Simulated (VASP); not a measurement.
# A VASP study of SrCo2As2 (AM05): structure first, properties next

How well does AM05 reproduce what experiment finds for SrCo2As2? The cell is relaxed first, and properties follow on it. The steps: full relaxation (AM05), second relaxation, density, ELF and potential (AM05), bands along the symmetry lines (AM05), density of states (AM05), vibrations at Γ (AM05) and field gradients at the nuclei (AM05). The start is a computed cell from the Materials Project.

Program: VASP 6.6.1. Level of theory: AM05, spin-polarised from a ferromagnetic start; plane waves and PAW (Sr_sv, Co, As). Results are calculated unless marked as measured.

**What experiment says.**

For SrCo2As2, ThCr2Si2-type body-centred tetragonal (bulk crystal), “KCo2As2: A New Portal for the Physics of High-Purity Metals” (2022, arxiv:2201.10325) quotes earlier work: lattice constant a 3.9466 ± 0.0002 Å [literature value quoted from an earlier report]; lattice constant c 11.773 ± 0.001 Å [literature value quoted from an earlier report].

This is a report of a sequence of runs, with most program output left out.

### Step 1. Starting point

Before any relaxation, the start is as follows. It takes space group I4/mmm (No. 139, tetragonal). Conventional cell: a = 3.982 Å, b = 3.982 Å, c = 11.449 Å, α = 90.00°, β = 90.00°, γ = 90.00°. Nearest to Sr lie 8 As at 3.29 Å and 8 Co at 3.49 Å. Nearest to Co lie 4 As at 2.30 Å and 4 Co at 2.82 Å and 4 Sr at 3.49 Å. Nearest to As lie 4 Co at 2.30 Å and 4 Sr at 3.29 Å. Farther neighbours are not listed.

As a file:

```cif
data_structure
_symmetry_space_group_name_H-M 'P 1'
_symmetry_Int_Tables_number 1
_cell_length_a 6.3792
_cell_length_b 6.3792
_cell_length_c 6.3792
_cell_angle_alpha 143.632
_cell_angle_beta 143.632
_cell_angle_gamma 52.378
_cell_volume 90.75
loop_
_atom_site_label
_atom_site_type_symbol
_atom_site_fract_x
_atom_site_fract_y
_atom_site_fract_z
_atom_site_occupancy
Sr1 Sr 0.00000 0.00000 0.00000 1
Co2 Co 0.75000 0.25000 0.50000 1
Co3 Co 0.25000 0.75000 0.50000 1
As4 As 0.35135 0.35135 0.00000 1
As5 As 0.64865 0.64865 0.00000 1
```

### Step 2. Full relaxation (AM05)

Properties are meant for the cell that this level of theory prefers, so cell and atoms are relaxed first (ISIF = 3) until forces and stress are small; EDIFFG sets the threshold. AM05 is built from the electron gas and the surface model, and does well on lattice constants.

Input file INCAR:

```
SYSTEM = SrCo2As2
PREC = Accurate
ENCUT = 400
EDIFF = 1E-06
NELM = 100
ISMEAR = 1
SIGMA = 0.2
LREAL = .FALSE.
ALGO = Normal
GGA = AM
NBANDS = 27
ISPIN = 2
MAGMOM = 0 2 2 0 0
LMAXMIX = 4
LORBIT = 11
LWAVE = .FALSE.
LCHARG = .FALSE.
KPAR = 4
IBRION = 2
NSW = 60
ISIF = 3
EDIFFG = -0.01
```

Input file POSCAR:

```
SrCo2As2
1.0
   -1.9907572976      1.9907572976      5.7243631815
    1.9907572976     -1.9907572976      5.7243631815
    1.9907572976      1.9907572976     -5.7243631815
Sr Co As
1 2 2
Direct
    0.0000000000      0.0000000000      0.0000000000
    0.7500000000      0.2500000000      0.5000000000
    0.2500000000      0.7500000000      0.5000000000
    0.3513547100      0.3513547100      0.0000000000
    0.6486452900      0.6486452900      0.0000000000
```

Input file KPOINTS:

```
Automatic mesh
0
Gamma
7 7 7
0 0 0
```

PAW data sets: Sr_sv, Co and As (PBE family, release 64).

Command:

```console
> mpirun -np 4 vasp_std
```

Wall time 6 min (4 MPI ranks of Intel Xeon 6975P-C (Granite Rapids), shared host); peak memory 1.7 GiB; 24 min of CPU time.

The magnetic state follows from one typed start and may not be the lowest. LASPH is off, so gradient terms of the non-spherical density inside the spheres are left out; for open d or f shells this can shift gaps and moments. The PAW data sets were made with PBE, which is usual practice but a small mismatch for other functionals. The run keeps the 16 symmetry operations of its start, so it cannot find a distortion of lower symmetry.

The steps of the relaxation:

| step | energy less that of the first step (eV) | largest force (eV/Å) | pressure (GPa) | volume (Å³) |
| --- | --- | --- | --- | --- |
| 1 | 0.0000 | 0.2287 | -2.54 | 90.75 |
| 2 | -0.0232 | 0.5359 | 1.68 | 87.01 |
| 3 | -0.0263 | 0.4551 | 0.53 | 87.94 |
| 4 | -0.0417 | 0.1819 | 0.24 | 87.44 |
| 5 | -0.0448 | 0.0016 | 0.09 | 87.09 |
| 6 | -0.0448 | 0.0102 | 0.02 | 87.08 |
| 7 | -0.0448 | 0.0193 | 0.01 | 87.06 |
| 8 | -0.0451 | 0.0144 | 0.07 | 87.05 |
| 9 | -0.0455 | 0.0013 | 0.24 | 87.02 |
| 10 | -0.0452 | 0.0397 | 0.49 | 86.96 |
| 11 | -0.0456 | 0.0125 | 0.26 | 87.00 |
| 12 | -0.0457 | 0.0001 | 0.39 | 87.10 |
| 13 | -0.0457 | 0.0309 | -0.18 | 87.39 |
| 14 | -0.0458 | 0.0189 | -0.27 | 87.29 |
| 15 | -0.0458 | 0.0083 | -0.15 | 87.20 |
| 16 | -0.0457 | 0.0035 | 0.01 | 87.15 |

| conventional cell, symmetrised | before | after | change |
| --- | --- | --- | --- |
| a (Å) | 3.982 | 3.891 | -2.3 % |
| b (Å) | 3.982 | 3.891 | -2.3 % |
| c (Å) | 11.449 | 11.515 | +0.6 % |
| volume (Å³/atom) | 18.15 | 17.43 | -4.0 % |

The atoms that moved most (Å, as changes of fractional coordinates times the final cell):

| atom | dx | dy | dz | length |
| --- | --- | --- | --- | --- |
| As4 | 0.000 | 0.000 | 0.051 | 0.051 |
| As5 | 0.000 | 0.000 | -0.051 | 0.051 |

The relaxed structure:

```cif
data_structure
_symmetry_space_group_name_H-M 'P 1'
_symmetry_Int_Tables_number 1
_cell_length_a 6.3809
_cell_length_b 6.3809
_cell_length_c 6.3809
_cell_angle_alpha 144.500
_cell_angle_beta 144.500
_cell_angle_gamma 51.080
_cell_volume 87.15
loop_
_atom_site_label
_atom_site_type_symbol
_atom_site_fract_x
_atom_site_fract_y
_atom_site_fract_z
_atom_site_occupancy
Sr1 Sr 0.00000 0.00000 0.00000 1
Co2 Co 0.75000 0.25000 0.50000 1
Co3 Co 0.25000 0.75000 0.50000 1
As4 As 0.35577 0.35577 0.00000 1
As5 As 0.64423 0.64423 0.00000 1
```

Numbers from this step:

```yaml
electrons: 38
bands: 27
irreducible_k_points: 40
symmetry_operations: 16
free_energy_toten: -29.51 eV
energy_at_zero_smearing: -29.51 eV
fermi_energy: 6.619 eV
pressure: 0.009325 GPa
moment_of_the_cell_from_the_last_line_of_the_log: 0.9496 μB
metallic: yes
scf_cycles_over_all_ionic_steps: 126
```

Spin moment in the PAW sphere by atom:

| atom | spin moment in the PAW sphere (μB) |
| --- | --- |
| Sr1 | 0.011 |
| Co2 | 0.453 |
| Co3 | 0.453 |
| As4 | 0.000 |
| As5 | 0.000 |

It ends with a largest force of 0.003 eV/Å and a pressure of 0.01 GPa.

### Step 3. Second relaxation

The basis stayed that of the start cell while the cell moved. A rerun from the cell reached resets it; the error of the finite cutoff stays.

INCAR is that of step 2.

Input file POSCAR:

```
SrCo2As2
1.0
   -1.9452979352      1.9452979352      5.7573580033
    1.9452979352     -1.9452979352      5.7573580033
    1.9452979352      1.9452979352     -5.7573580033
Sr Co As
1 2 2
Direct
    0.0000000000      0.0000000000      0.0000000000
    0.7500000000      0.2500000000      0.5000000000
    0.2500000000      0.7500000000      0.5000000000
    0.3557672873      0.3557672873      0.0000000000
    0.6442327127      0.6442327127      0.0000000000
```

KPOINTS is that of step 2.

Command:

```console
> mpirun -np 4 vasp_std
```

The job ended after 51 s (4 MPI ranks; peak memory 1.5 GiB).

Little changed from the start: no atom moved by 0.005 Å and no cell edge by 0.1 %.

Numbers from this step:

| Quantity | Value |
| --- | --- |
| pressure | 0.07061 GPa |
| SCF cycles over all ionic steps | 18 |

It ends with a largest force of 0.004 eV/Å and a pressure of 0.07 GPa. The volume moved by under 0.01 %: the run met its threshold at the first step.

### Step 4. Density, ELF and potential (AM05)

The relaxed cell gets a fresh self-consistent run, on a basis set for its own volume, to fix the density and to check the remaining stress.

INCAR: that of step 3 with these lines changed.

```diff
@@ -16,7 +16,5 @@
 LWAVE = .FALSE.
-LCHARG = .FALSE.
-KPAR = 4
-IBRION = 2
-NSW = 60
-ISIF = 3
-EDIFFG = -0.01
+LCHARG = .TRUE.
+ISIF = 2
+LELF = .TRUE.
+LVHAR = .TRUE.
```

POSCAR is that of step 3.

KPOINTS is that of step 3.

Command:

```console
> mpirun -np 4 vasp_std
```

Elapsed: 43 s, on 4 MPI ranks; peak memory 0.81 GiB; 2.8 min of CPU time.

With spin, VASP writes an ELF for each channel.

This step gave:

```yaml
scf_cycles: 18
bands: 28
pressure: 0.06438 GPa
moment_of_the_cell_from_the_last_line_of_the_log: 0.9497 μB
```

Valence electrons inside each PAW sphere by angular momentum. Sphere charges, by row:

| atom | s (e) | p (e) | d (e) | tot (e) |
| --- | --- | --- | --- | --- |
| Sr1 | 2.009 | 5.738 | 0.262 | 8.008 |
| Co2 | 0.428 | 0.508 | 7.485 | 8.421 |
| Co3 | 0.428 | 0.508 | 7.485 | 8.421 |
| As4 | 1.211 | 1.58 | 0.089 | 2.88 |
| As5 | 1.211 | 1.58 | 0.089 | 2.88 |

Spin density in the ac plane of the conventional cell at fractional y = 0.000, with atoms of Sr and Co and As within 0.2 Å of it.

Ten even steps from '0' (0.00 e/Å³) to '9' (0.55 e/Å³), each cell a mean:
```
00000000000000
00000000000000
00000000000000
00000000000000
00000012100000
00000389620000
00000257410000
00000001000000
00000000000000
00000000000000
00000000000000
00000000000000
00000000000000
00000000000000
00000000000000
00000000000000
00000012100000
00000389620000
00000267410000
00000001000000
00000000000000
00000000000000
00000000000000
00000000000000
```
Columns run along a (3.9 Å), rows up along c (11.5 Å), edges of the conventional cell, whose origin can differ from the input's. Atoms in or near the plane, at fractional coordinates: Sr at (0.00, 0.00), Co at (0.50, 0.75), Co at (0.50, 0.25), As at (0.00, 0.36), As at (0.00, 0.64).

Electrostatic potential energy in the ac plane of the conventional cell at fractional y = 0.000, with atoms of Sr and Co and As within 0.2 Å of it. With pseudopotentials it is smooth inside the atoms' cores, unlike the true potential.

Ten even steps from '_' (-65 eV) to '@' (2 eV), each cell a mean:
```
++**####%%@@@@@@@@@@%%##**++
####%%%%@@@@@@@@@@@@@@%%####
@@@@@@@@@@@@@@@@@@@@@@@@@@@@
@@@@@@@@@@@@@@@@@@@@@@@@@@@@
@@@@@@@@%%##++==**%%@@@@@@@@
@@@@@@@@##::______==%%@@@@@@
**##%%%%##--____..++%%%%%%##
==--==%%%%%%######%%%%**----
##==--##@@@@@@@@@@@@%%++--++
----++%%@@@@@@@@@@@@@@##==--
%%%%@@@@@@@@@@@@@@@@@@@@@@%%
@@@@@@@@@@@@@@@@@@@@@@@@@@@@
@@@@@@@@@@@@@@@@@@@@@@@@@@@@
**##%%@@@@@@@@@@@@@@@@@@##**
==--==%%@@@@@@@@@@@@@@**----
##==--##@@@@@@@@@@@@%%++--++
--==**%%%%##++==**##%%##++--
%%%%@@%%##::______==%%@@@@%%
@@@@@@@@##--____..++%%@@@@@@
@@@@@@@@@@%%######%%@@@@@@@@
@@@@@@@@@@@@@@@@@@@@@@@@@@@@
%%%%%%@@@@@@@@@@@@@@@@@@%%%%
**####%%@@@@@@@@@@@@%%%%##**
++++**##%%@@@@@@@@@@%%##**++
```
Columns run along a (3.9 Å; values clipped at the 3rd and 97th percentile), rows up along c (11.5 Å), edges of the conventional cell, whose origin can differ from the input's. Atoms in or near the plane, at fractional coordinates: Sr at (0.00, 0.00), Co at (0.50, 0.75), Co at (0.50, 0.25), As at (0.00, 0.36), As at (0.00, 0.64).

Valence density in the ac plane of the conventional cell at fractional y = 0.000, with atoms of Sr and Co and As within 0.2 Å of it. It is the smooth field of the valence electrons, not physical close to the nuclei.

Ten steps, logarithmic in the rise over the least value, from '0' (-0.2 e/Å³) to '9' (8.0 e/Å³), each cell a mean:
```
77653222234677
65533222233456
33333333333333
22233334333322
33334577653333
33345899974333
44445799865444
34544556544544
03444333344542
44443333334444
44433322233344
33332222222333
33332222223333
44433322333444
34444333334444
03444444444542
44545677654444
44446899975444
33335799864333
23333456543332
22233333333322
44333333333334
76543222233567
87753222234678
```
Columns run along a (3.9 Å), rows up along c (11.5 Å), edges of the conventional cell, whose origin can differ from the input's. Atoms in or near the plane, at fractional coordinates: Sr at (0.00, 0.00), Co at (0.50, 0.75), Co at (0.50, 0.25), As at (0.00, 0.36), As at (0.00, 0.64).

In this run the pressure is 0.06 GPa, small enough to go on.

### Step 5. Bands along the symmetry lines (AM05)

Levels along the symmetry lines show where the bands peak and cross; KPOINTS_OPT computes them in the converged potential.

Input file INCAR:

```
SYSTEM = SrCo2As2
PREC = Accurate
ENCUT = 400
EDIFF = 1E-06
NELM = 100
ISMEAR = 1
SIGMA = 0.2
LREAL = .FALSE.
ALGO = Normal
GGA = AM
NBANDS = 36
ISPIN = 2
MAGMOM = 0.011 0.452 0.452 0 0
LMAXMIX = 4
LORBIT = 11
LWAVE = .FALSE.
LCHARG = .FALSE.
KPAR = 4
```

POSCAR is that of step 4.

KPOINTS is that of step 4.

Input file KPOINTS_OPT:

```
Line mode
16
Line-mode
Reciprocal
  0.00000000   0.00000000   0.00000000 GAMMA
  0.00000000   0.00000000   0.50000000 X

  0.00000000   0.00000000   0.50000000 X
 -0.05708155   0.05708155   0.50000000 Y

 -0.05708155   0.05708155   0.50000000 Y
 -0.27854078   0.27854078   0.27854078 S

 -0.27854078   0.27854078   0.27854078 S
  0.00000000   0.00000000   0.00000000 GAMMA

  0.00000000   0.00000000   0.00000000 GAMMA
  0.50000000   0.50000000  -0.50000000 Z

  0.50000000   0.50000000  -0.50000000 Z
  0.27854078   0.72145922  -0.27854078 S1

  0.27854078   0.72145922  -0.27854078 S1
  0.00000000   0.50000000   0.00000000 N

  0.00000000   0.50000000   0.00000000 N
  0.25000000   0.25000000   0.25000000 P

  0.25000000   0.25000000   0.25000000 P
  0.50000000   0.50000000  -0.05708155 Y1

  0.50000000   0.50000000  -0.05708155 Y1
  0.50000000   0.50000000  -0.50000000 Z

  0.00000000   0.00000000   0.50000000 X
  0.25000000   0.25000000   0.25000000 P
```

Command:

```console
> mpirun -np 4 vasp_std
```

The job ended after 2.8 min (4 MPI ranks; peak memory 1.6 GiB).

Spin-orbit coupling is off here; it would split degenerate levels.

Numbers from this step:

| Item | Value |
| --- | --- |
| SCF cycles | 20 |
| bands | 36 |
| pressure | 0.08173 GPa |
| moment of the cell, from the last line of the log | 0.9464 μB |

Spin up. The electronic bands at the labelled points (eV, zero at the Fermi level; # counts the bands kept):

| point | #11 | #12 | #13 | #14 | #15 | #16 | #17 | #18 |
| --- | --- | --- | --- | --- | --- | --- | --- | --- |
| Γ | -0.83 | -0.83 | -0.59 | 0.63 | 2.05 | 2.05 | 2.90 | 3.40 |
| 0.47 of the way | -1.41 | -1.31 | -0.22 | -0.14 | 0.39 | 2.16 | 3.73 | 3.98 |
| X | -1.22 | -1.21 | -1.21 | -1.05 | -0.21 | -0.21 | 3.49 | 4.53 |
| 0.53 of the way | -1.21 | -1.20 | -1.16 | -1.05 | -0.21 | -0.18 | 3.52 | 4.49 |
| Y | -1.22 | -1.15 | -1.08 | -1.05 | -0.21 | -0.10 | 3.59 | 4.40 |
| 0.47 of the way | -1.43 | -1.11 | -0.65 | 0.01 | 0.13 | 0.69 | 2.84 | 3.86 |
| S | -1.68 | -1.01 | 0.02 | 0.45 | 1.63 | 1.78 | 2.04 | 3.39 |
| 0.47 of the way | -1.46 | -1.27 | -0.33 | 0.35 | 1.11 | 2.35 | 2.85 | 4.01 |
| Γ | -0.83 | -0.83 | -0.59 | 0.63 | 2.05 | 2.05 | 2.90 | 3.40 |
| 0.53 of the way | -0.74 | -0.74 | -0.59 | 0.96 | 1.48 | 2.13 | 2.13 | 3.07 |
| Z | -0.67 | -0.62 | -0.59 | -0.06 | 1.21 | 2.19 | 2.19 | 2.96 |
| 0.53 of the way | -1.27 | -0.38 | 0.06 | 0.17 | 1.50 | 1.73 | 2.27 | 3.32 |
| S1 | -1.68 | -1.01 | 0.02 | 0.45 | 1.63 | 1.78 | 2.04 | 3.39 |
| 0.47 of the way | -1.64 | -1.17 | 0.13 | 0.49 | 1.19 | 1.63 | 2.67 | 3.41 |
| N | -1.55 | -1.34 | 0.49 | 0.51 | 0.68 | 1.56 | 3.04 | 3.48 |
| 0.47 of the way | -1.54 | -1.28 | -0.46 | -0.04 | 0.27 | 0.48 | 3.49 | 4.23 |
| P | -1.32 | -1.21 | -1.21 | -1.06 | -0.21 | -0.21 | 4.12 | 4.70 |
| 0.47 of the way | -1.27 | -1.21 | -1.17 | -1.01 | -0.21 | -0.19 | 3.76 | 4.55 |
| Y1 | -1.22 | -1.15 | -1.08 | -1.05 | -0.21 | -0.10 | 3.59 | 4.40 |
| 0.47 of the way | -1.30 | -0.49 | -0.21 | 0.02 | 0.23 | 1.38 | 2.40 | 2.92 |
| Z | -0.67 | -0.62 | -0.59 | -0.06 | 1.21 | 2.19 | 2.19 | 2.96 |
| jump to X | -1.22 | -1.21 | -1.21 | -1.05 | -0.21 | -0.21 | 3.49 | 4.53 |
| 0.53 of the way | -1.25 | -1.21 | -1.21 | -1.05 | -0.21 | -0.21 | 3.75 | 4.58 |
| P | -1.32 | -1.21 | -1.21 | -1.06 | -0.21 | -0.21 | 4.12 | 4.70 |

Of the projections kept (Sr, Co, As), the largest for each band there; the rest of the weight can lie on other orbitals:

| point | #11 | #12 | #13 | #14 | #15 | #16 | #17 | #18 |
| --- | --- | --- | --- | --- | --- | --- | --- | --- |
| Γ | Co 0.92 | Co 0.92 | Co 1.00 | Sr 0.81 | Co 0.57 | Co 0.57 | As 0.56 | As 0.55 |
| X | Co 0.90 | Co 0.99 | Co 0.99 | As 0.55 | Co 0.95 | Co 0.95 | Co 0.49 | Co 0.55 |
| Y | Co 0.99 | Co 0.89 | Co 0.95 | Co 0.56 | Co 0.95 | Co 0.91 | Co 0.47 | Co 0.50 |
| S | Co 0.96 | Co 0.89 | Co 0.79 | Co 0.69 | Co 0.62 | Co 0.62 | Sr 0.48 | Sr 0.42 |
| Γ | Co 0.92 | Co 0.92 | Co 1.00 | Sr 0.81 | Co 0.57 | Co 0.57 | As 0.56 | As 0.55 |
| Z | Co 0.92 | Co 0.51 | Co 1.00 | Co 0.73 | Co 0.51 | Co 0.56 | Co 0.56 | Co 0.63 |

Spin down. Electronic bands along the path, in eV, zero at the Fermi level; # counts the bands kept:

| point | #10 | #11 | #12 | #13 | #14 | #15 | #16 | #17 |
| --- | --- | --- | --- | --- | --- | --- | --- | --- |
| Γ | -0.67 | -0.52 | -0.52 | 0.13 | 0.68 | 2.24 | 2.24 | 2.93 |
| 0.47 of the way | -1.13 | -1.06 | -0.92 | 0.07 | 0.36 | 0.67 | 2.28 | 3.79 |
| X | -1.13 | -0.95 | -0.92 | -0.83 | -0.83 | 0.36 | 0.36 | 3.63 |
| 0.53 of the way | -1.15 | -0.93 | -0.90 | -0.83 | -0.80 | 0.36 | 0.38 | 3.65 |
| Y | -1.17 | -0.89 | -0.86 | -0.84 | -0.73 | 0.36 | 0.43 | 3.71 |
| 0.47 of the way | -1.25 | -1.04 | -0.78 | -0.37 | 0.28 | 0.58 | 1.02 | 2.94 |
| S | -1.39 | -1.32 | -0.68 | 0.25 | 0.74 | 1.83 | 2.04 | 2.15 |
| 0.47 of the way | -1.09 | -1.03 | -0.89 | -0.09 | 0.76 | 1.31 | 2.52 | 2.96 |
| Γ | -0.67 | -0.52 | -0.52 | 0.13 | 0.68 | 2.24 | 2.24 | 2.93 |
| 0.53 of the way | -0.67 | -0.44 | -0.44 | 0.13 | 1.09 | 1.59 | 2.33 | 2.33 |
| Z | -0.54 | -0.37 | -0.37 | 0.13 | 0.21 | 1.39 | 2.39 | 2.39 |
| 0.53 of the way | -0.95 | -0.80 | -0.08 | 0.35 | 0.51 | 1.70 | 1.86 | 2.48 |
| S1 | -1.39 | -1.32 | -0.68 | 0.25 | 0.74 | 1.83 | 2.04 | 2.15 |
| 0.47 of the way | -1.44 | -1.28 | -0.84 | 0.36 | 0.77 | 1.38 | 1.91 | 2.79 |
| N | -1.49 | -1.17 | -1.03 | 0.69 | 0.77 | 0.92 | 1.85 | 3.16 |
| 0.47 of the way | -1.22 | -1.17 | -0.94 | -0.19 | 0.26 | 0.69 | 0.79 | 3.58 |
| P | -1.04 | -1.04 | -0.92 | -0.83 | -0.83 | 0.36 | 0.36 | 4.21 |
| 0.47 of the way | -1.12 | -1.02 | -0.85 | -0.83 | -0.80 | 0.36 | 0.38 | 3.88 |
| Y1 | -1.17 | -0.89 | -0.86 | -0.84 | -0.73 | 0.36 | 0.43 | 3.71 |
| 0.47 of the way | -1.07 | -0.90 | -0.20 | 0.24 | 0.36 | 0.46 | 1.66 | 2.47 |
| Z | -0.54 | -0.37 | -0.37 | 0.13 | 0.21 | 1.39 | 2.39 | 2.39 |
| jump to X | -1.13 | -0.95 | -0.92 | -0.83 | -0.83 | 0.36 | 0.36 | 3.63 |
| 0.53 of the way | -1.10 | -0.98 | -0.92 | -0.83 | -0.83 | 0.36 | 0.36 | 3.87 |
| P | -1.04 | -1.04 | -0.92 | -0.83 | -0.83 | 0.36 | 0.36 | 4.21 |

Of the projections kept (Sr, Co, As), the largest for each band there; the rest of the weight can lie on other orbitals:

| point | #10 | #11 | #12 | #13 | #14 | #15 | #16 | #17 |
| --- | --- | --- | --- | --- | --- | --- | --- | --- |
| Γ | Co 0.99 | Co 0.94 | Co 0.94 | Co 1.00 | Sr 0.80 | Co 0.60 | Co 0.60 | As 0.56 |
| X | Co 0.93 | Co 0.92 | Co 0.51 | Co 0.99 | Co 0.99 | Co 0.95 | Co 0.96 | Co 0.51 |
| Y | Co 0.95 | Co 0.91 | Co 0.59 | Co 0.99 | Co 0.96 | Co 0.95 | Co 0.93 | Co 0.49 |
| S | Co 0.98 | Co 0.96 | Co 0.90 | Co 0.80 | Co 0.71 | Co 0.64 | Co 0.65 | Sr 0.45 |
| Γ | Co 0.99 | Co 0.94 | Co 0.94 | Co 1.00 | Sr 0.80 | Co 0.60 | Co 0.60 | As 0.56 |
| Z | Co 0.51 | Co 0.94 | Co 0.94 | Co 1.00 | Co 0.76 | Co 0.55 | Co 0.59 | Co 0.59 |

There is no gap at this level.

(Part 1 of 2 ends here.)

[Lines on the potential files, build, host, timing and source positions are cut from VASP's logs without a mark.]

[Logs are printed without paths, hosts, clocks, repeated set-up lines and the standing remarks that a program may print on its own settings, such as how far it seeks lower states.]

[Hosts, paths, dates, database ids (printed as entryN), source tags and the programs' standing remarks are cut or masked in the printed files.]

[A measured line is paired with the nearest computed mode of its activity, which favours agreement.]

[In band tables of VASP the shares of atoms and orbitals are scaled to a sum of 1 inside the atoms' spheres.]
